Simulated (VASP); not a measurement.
Wanted: the native input for a VASP 6.6.1 run.

- Task: single point
- Functional: PBE
- Potentials or basis: VASP PAW PBE potentials, release 64 (Pt, Mn_pv)
- Cutoff: 520 eV
- k mesh: 11 × 11 × 4
- Occupations: fermi-dirac, width 0.05 eV
- Spin: collinear spin, ferromagnetic start
- Starting moments: [0.0, 0.0, 4.0] μB
- Further INCAR settings: ALGO = Normal; EDIFF = 1e-07; NBANDS = 28

The structure of MnPt2 lies in POSCAR:

```
MnPt2
1.0
    2.8584044518      0.0000000000      0.0000000000
   -1.4292022259      2.4754508696      0.0000000000
    0.0000000000      0.0000000000      6.5325040000
Pt Mn
2 1
Direct
    0.6685090000      0.3498850000      0.3152190000
    0.3449330000      0.6679780000      0.6807050000
   -0.0308400000     -0.0276150000     -0.0058460000
```

The cell comes from a database or a generator and needn't be the stable form of this composition.

The cell isn't the ideal one: atoms moved at random, drawn with an rms of 0.05 Å.

The input as run:

INCAR

```
SYSTEM = MnPt2
  PREC = Accurate
  ENCUT = 520
  EDIFF = 1E-7
  ISMEAR = -1
  SIGMA = 0.05
  LREAL = .FALSE.
  LASPH = .TRUE.
  NELM = 100
  ALGO = Normal
  ISIF = 2
  LWAVE = .FALSE.
  LCHARG = .TRUE.
  ISPIN = 2
  MAGMOM = 0 0 4
  LORBIT = 11
  LMAXMIX = 4
  GGA = PE
  LELF = .TRUE.
  LVHAR = .TRUE.
  NBANDS = 28
```

KPOINTS

```
regular mesh
0
G
  11 11 4
  0 0 0
```

Potentials or basis: VASP PAW PBE potentials, release 64 (Pt, Mn_pv).

Launch:

```sh
$ cat potpaw_PBE.64/Pt/POTCAR potpaw_PBE.64/Mn_pv/POTCAR > POTCAR
$ mpirun -np 1 vasp_std > vasp.out
```

Results of the run:

- Pressure: -0.5 GPa
- Largest force: 0.436 eV/Å
- Band gap on the k mesh: none (metal or under the smearing width)
- Net moment: 4.57 μB per cell
- Site moments: Pt +0.30, +0.31; Mn +3.77 μB
- Valence electrons inside the program's atomic spheres: Pt 9.22, 9.24; Mn 11.55

It took 14 min on 1 thread of AMD EPYC 7R13 Processor (Zen 3) (shared host), peak memory 0.52 GiB.
